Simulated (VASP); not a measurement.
# CeNiC2 (Amm2) in VASP: relaxation of cell and atoms with PBEsol

Aim: the relaxation of cell and atoms of CeNiC2 with PBEsol.

All numbers are computed with VASP 6.6.1; they aren't measurements. Logs are shortened: lines on timing, memory, paths and dates and some standing lists are left out, and cuts for length are marked.

## Step 1: The cell of the first run

It takes space group Amm2 (No. 38, orthorhombic). Conventional cell: a = 3.863 Å, b = 4.509 Å, c = 6.059 Å, α = 90.00°, β = 90.00°, γ = 90.00°. Within 3.6 Å of Ce (site symmetry mm2) lie 8 C at 2.73 to 2.78 Å and 6 Ni at 3.04 to 3.07 Å. Ni (site symmetry mm2) has 4 C at 1.95 to 2.00 Å within 2.6 Å. C (site symmetry m) has 1 C at 1.38 Å within 1.8 Å.

## Step 2: Relaxation of cell and atoms, PBEsol, collinear spin, ferrimagnetic start

The input, INCAR:

```
PREC = Accurate
ENCUT = 600
EDIFF = 1E-6
ISMEAR = 0
SIGMA = 0.1
LREAL = F
LASPH = T
NELM = 150
ALGO = Normal
ISIF = 3
LWAVE = F
LCHARG = F
ISPIN = 2
MAGMOM = 1 -2 0 0
LORBIT = 11
LMAXMIX = 6
GGA = PS
IBRION = 2
NSW = 80
EDIFFG = -0.005
KPAR = 4
```

The input, KPOINTS:

```
regular mesh
0
Gamma
  10 10 10
```

The input, POSCAR:

```
CeNiC2
1.0
    3.8630680100      0.0000000000      0.0000000000
    0.0000000000      2.2544835692      3.0294332271
    0.0000000000     -2.2544835692      3.0294332271
Ce Ni C
1 1 2
Direct
    0.0000000000      0.9933555900      0.9933555900
    0.5000000000      0.5989025200      0.5989025200
    0.5000000000      0.4423123600      0.1370295300
    0.5000000000      0.1370295300      0.4423123600
```

Potentials or basis: VASP PAW PBE potentials, release 64 (Ce, Ni, C).

The run is started by

```bash
> cat potpaw_PBE.64/Ce/POTCAR potpaw_PBE.64/Ni/POTCAR potpaw_PBE.64/C/POTCAR > POTCAR
> mpirun -np 4 vasp_std > vasp.out
```

OUTCAR:

```text
PREC = Accurate
   ENCUT = 600
   EDIFF = 1E-6
   ISMEAR = 0
   LREAL = F
   LASPH = T
   NELM = 150
   ISIF = 3
   ISPIN = 2
   LORBIT = 11
   GGA = PS
   IBRION = 2
   NSW = 80
   EDIFFG = -0.005

 ion  position               nearest neighbor table
   1  0.000  0.993  0.993-   2 3.04   2 3.04   2 3.04   2 3.04   2 3.07   2 3.07
   2  0.500  0.599  0.599-   4 1.95   3 1.95   3 2.00   4 2.00   1 3.04   1 3.04   1 3.04   1 3.04
                             1 3.07   1 3.07
   3  0.500  0.442  0.137-   4 1.38   2 1.95   2 2.00
   4  0.500  0.137  0.442-   3 1.38   2 1.95   2 2.00

  LATTYP: Found a base centered orthorhombic cell.
 ALAT       =     4.5089671384
 B/A-ratio  =     1.3437371061
 C/A-ratio  =     0.8567523097

  Lattice vectors:

 A1 = (   0.0000000000,   2.2544835692,  -3.0294332271)
 A2 = (   0.0000000000,   2.2544835692,   3.0294332271)
 A3 = (   3.8630680100,   0.0000000000,   0.0000000000)

Analysis of symmetry for initial positions (statically):
=====================================================================
 Subroutine PRICEL returns:
 Original cell was already a primitive cell.

 Routine SETGRP: Setting up the symmetry group for a
 base centered orthorhombic supercell.

 Subroutine GETGRP returns: Found  4 space group operations
 (whereof  4 operations were pure point group operations)
 out of a pool of  8 trial point group operations.

The static configuration has the point symmetry C_2v.

Analysis of symmetry for dynamics (positions and initial velocities):
=====================================================================
 Subroutine PRICEL returns:
 Original cell was already a primitive cell.

 Routine SETGRP: Setting up the symmetry group for a
 base centered orthorhombic supercell.

 Subroutine GETGRP returns: Found  4 space group operations
 (whereof  4 operations were pure point group operations)
 out of a pool of  8 trial point group operations.

The dynamic configuration has the point symmetry C_2v.

Analysis of structural, dynamic, and magnetic symmetry:
=====================================================================
[... 141 lines left out ...]
   AEXX    =    0.0000 exact exchange contribution
   IVDW    =     0    specifies the selected vdW correction
   LEPSILON=     F    determine dielectric tensor
   LRPA    =     F    only Hartree local field effects (RPA)
 conjugate gradient relaxation of ions
 spin polarized calculation
 Gauss-broadening in eV      SIGMA  =   0.10
  energy-cutoff  :      600.00
  volume of cell :       52.77
 maximum number of plane-waves:      1781
 NGX is ok and might be reduce to    32
   NGX = 15   NGY = 15   NGZ = 15

--------------------------------------- Ionic step        1  -------------------------------------------

 number of electron      30.0000017 magnetization      -0.1605174

 number of electron      30.0000013 magnetization       0.5251932

 Free energy of the ion-electron system (eV)
  ---------------------------------------------------
  ext. energy  EPLUGINS =         0.00000000
  ---------------------------------------------------
  free energy    TOTEN  =       -32.98164925 eV

  energy without entropy =      -32.94466817  energy(sigma->0) =      -32.96315871

------------------------ aborting loop because EDIFF is reached ----------------------------------------

  FORCE on cell =-STRESS in cart. coord.  units (eV):
  Direction    XX          YY          ZZ          XY          YZ          ZX
  --------------------------------------------------------------------------------------
  -------------------------------------------------------------------------------------
  Total       -2.2724645     -1.3973235     -2.5542414      0.0000000      0.0000000      0.0000000
  in kB      -68.9980613    -42.4264543    -77.5535547      0.0000000      0.0000000      0.0000000
  external PRESSURE =     -62.9926901 kB  Pullay stress =       0.0000000 kB
[... 97 lines left out ...]
  FREE ENERGIE OF THE ION-ELECTRON SYSTEM (eV)
  ---------------------------------------------------
  free  energy   TOTEN  =       -33.0445409423 eV

  energy  without entropy=      -33.0165789101  energy(sigma->0) =      -33.03055993

[... ionic steps 4 to 19 ...]

--------------------------------------- Ionic step       20  -------------------------------------------

 number of electron      30.0000002 magnetization      -0.0133113

------------------------ aborting loop because EDIFF is reached ----------------------------------------
[... 71 lines left out ...]
--------------------------------------- Ionic step       22  -------------------------------------------

 number of electron      30.0000002 magnetization      -0.0135964

 Free energy of the ion-electron system (eV)
  ---------------------------------------------------
  ext. energy  EPLUGINS =         0.00000000
  ---------------------------------------------------
  free energy    TOTEN  =       -33.05092635 eV

  energy without entropy =      -33.02383278  energy(sigma->0) =      -33.03737957

 E-fermi :   9.1089     XC(G=0): -12.1763

 val. band max:        9.1086612460   @ k =   0.5000   0.1000   0.1000
 cond. band min:       9.1093903975   @ k =   0.5000  -0.4000   0.4000
 fundamental gap:      0.0007291515
 Fermi energy:         9.1088722114

 spin component 1

 k-point     1 :       0.0000    0.0000    0.0000
  band No.  band energies     occupation
      1     -25.4561      1.00000
      2      -8.2182      1.00000
      3      -8.0445      1.00000
      4      -7.9806      1.00000
      5      -6.1776      1.00000
      6       0.7670      1.00000
[... 541 lines left out ...]
     19       9.4868      0.00000
     20       9.5611      0.00000

 [... further k-points ...]

 spin component 2

 k-point     1 :       0.0000    0.0000    0.0000
  band No.  band energies     occupation
      1     -25.4614      1.00000
      2      -8.2221      1.00000
      3      -8.0487      1.00000
      4      -7.9848      1.00000
      5      -6.1783      1.00000
      6       0.7662      1.00000
[... 574 lines left out ...]
  FREE ENERGIE OF THE ION-ELECTRON SYSTEM (eV)
  ---------------------------------------------------
  free  energy   TOTEN  =       -33.0509263545 eV

  energy  without entropy=      -33.0238327806  energy(sigma->0) =      -33.03737957

 reached required accuracy - stopping structural energy minimisation

 total charge

# of ion       s       p       d       f       tot
--------------------------------------------------
    1        2.023   5.727   0.939   0.994   9.682
    2        0.550   0.756   8.416   0.000   9.722
    3        0.865   1.574   0.000   0.000   2.439
    4        0.865   1.574   0.000   0.000   2.439
--------------------------------------------------
tot          4.304   9.630   9.355   0.994  24.283

 magnetization (x)

# of ion       s       p       d       f       tot
--------------------------------------------------
    1        0.000   0.000  -0.001  -0.010  -0.011
    2        0.000  -0.000  -0.001   0.000  -0.001
    3        0.000   0.000   0.000   0.000   0.000
    4        0.000   0.000   0.000   0.000   0.000
--------------------------------------------------
tot          0.000  -0.000  -0.002  -0.010  -0.012
```

Run time: 42 min. Hardware: 4 MPI ranks of AMD EPYC 7R43 (Zen 3), shared host; peak memory 0.54 GiB.

What came out:

```yaml
Free_energy: -33.0509 eV
Relaxed_volume: 12.54 Å³/atom
Relaxed_cell: a = 3.767 Å, b = 3.717 Å, c = 3.717 Å, α = 74.53°, β = 90.00°, γ = 90.00°
Space_group_after_relaxing_to_0.05_Å: Amm2 (No. 38)
Energy_gained_by_relaxing: 17.3 meV/atom
Ionic_steps: 22
Pressure_after_relaxing: 0.0 GPa
Largest_force_after_relaxing: 0.003 eV/Å
Band_gap_on_the_k_mesh: zero (filled and empty bands overlap)
Net_moment: -0.01 μB per cell
Valence_electrons_inside_the_program's_atomic_spheres: Ce 9.68; Ni 9.72; C 2.44
```

Forces in eV/Å, atoms in the order of the input:
```
Ce   0.000  0.000  0.001
Ni   0.000  0.000  0.001
C    0.000 -0.003 -0.001
C    0.000  0.003 -0.001
```

The path:
| step | energy change (eV) | largest force (eV/Å) | pressure (GPa) | volume (Å³) |
| --- | --- | --- | --- | --- |
| 1 | 0.0000 | 0.4829 | -6.30 | 52.77 |
| 2 | -0.0412 | 0.3781 | 4.94 | 48.90 |
| 3 | -0.0629 | 0.1328 | 0.14 | 50.26 |
| 4 | -0.0679 | 0.1288 | -0.24 | 50.20 |
| 5 | -0.0682 | 0.1591 | -0.35 | 50.18 |
| 6 | -0.0670 | 0.3600 | 0.89 | 49.96 |
| 7 | -0.0689 | 0.0657 | 0.15 | 50.10 |
| 8 | -0.0691 | 0.0248 | 0.01 | 50.13 |
| 9 | -0.0692 | 0.0208 | 0.06 | 50.12 |
| 10 | -0.0692 | 0.0163 | -0.06 | 50.16 |
| 11 | -0.0692 | 0.0216 | -0.20 | 50.19 |
| 12 | -0.0693 | 0.0076 | -0.17 | 50.18 |
| 13 | -0.0693 | 0.0132 | -0.10 | 50.17 |
| 14 | -0.0693 | 0.0061 | -0.04 | 50.16 |
| 15 | -0.0693 | 0.0019 | -0.06 | 50.14 |
| 16 | -0.0693 | 0.0122 | 0.09 | 50.12 |
| 17 | -0.0693 | 0.0038 | 0.04 | 50.14 |
| 18 | -0.0693 | 0.0033 | 0.04 | 50.14 |
| 19 | -0.0693 | 0.0027 | 0.05 | 50.14 |
| 20 | -0.0693 | 0.0021 | -0.02 | 50.14 |
| 21 | -0.0693 | 0.0020 | 0.05 | 50.14 |
| 22 | -0.0693 | 0.0034 | 0.02 | 50.15 |

Final structure:
```yaml
crystal:
  lattice:
    - [3.76651, 0.00000, 0.00000]
    - [0.00000, 2.25052, 2.95814]
    - [0.00000, -2.25052, 2.95814]
  atoms:
    - { symbol: Ce, position: [0.00000, 0.99635, 0.99635] }
    - { symbol: Ni, position: [0.50000, 0.59871, 0.59871] }
    - { symbol: C, position: [0.50000, 0.44351, 0.13302] }
    - { symbol: C, position: [0.50000, 0.13302, 0.44351] }
```

Levels at points of the mesh, in eV from the Fermi level:
Spin up:
| k point | band 12 | band 13 | band 14 | band 15 | band 16 | band 17 | band 18 | band 19 |
| --- | --- | --- | --- | --- | --- | --- | --- | --- |
| (0.00, 0.00, 0.00) | -2.45 | -2.11 | -1.16 | -0.22 | -0.13 | 0.21 | 0.32 | 0.45 |
| (0.50, 0.00, 0.00) | -2.73 | -2.07 | -0.99 | -0.90 | -0.19 | 0.08 | 0.18 | 0.45 |
| (0.00, 0.50, 0.00) | -2.74 | -2.26 | -1.53 | -0.10 | 0.01 | 0.24 | 0.37 | 0.51 |
| (0.50, 0.50, 0.00) | -2.14 | -1.81 | -1.51 | -0.70 | 0.14 | 0.14 | 0.34 | 0.40 |
| (0.00, 0.50, 0.50) | -3.31 | -2.28 | -1.26 | 0.25 | 0.27 | 0.31 | 0.51 | 0.53 |
| (0.50, 0.50, 0.50) | -2.25 | -2.05 | -1.75 | -0.14 | 0.14 | 0.28 | 0.32 | 0.34 |
Spin down:
| k point | band 13 | band 14 | band 15 | band 16 | band 17 | band 18 |
| --- | --- | --- | --- | --- | --- | --- |
| (0.00, 0.00, 0.00) | -2.11 | -1.16 | -0.23 | -0.13 | 0.20 | 0.31 |
| (0.50, 0.00, 0.00) | -2.07 | -0.99 | -0.90 | -0.19 | 0.07 | 0.18 |
| (0.00, 0.50, 0.00) | -2.26 | -1.53 | -0.11 | 0.01 | 0.24 | 0.37 |
| (0.50, 0.50, 0.00) | -1.81 | -1.52 | -0.70 | 0.13 | 0.14 | 0.33 |
| (0.00, 0.50, 0.50) | -2.28 | -1.26 | 0.24 | 0.26 | 0.30 | 0.51 |
| (0.50, 0.50, 0.50) | -2.05 | -1.75 | -0.15 | 0.13 | 0.27 | 0.32 |

Caveat: the magnetic or orbital state may not be the lowest; the starting moments collapsed, and a magnetic state may lie lower; the PAW data sets were made with another functional, which shifts forces and pressure a little; spin-orbit coupling is left out, which moves the levels of the heavy elements; without U or exact exchange the f levels are misplaced, which can shift volumes. The state reached can hang on the start; a lower one may exist.
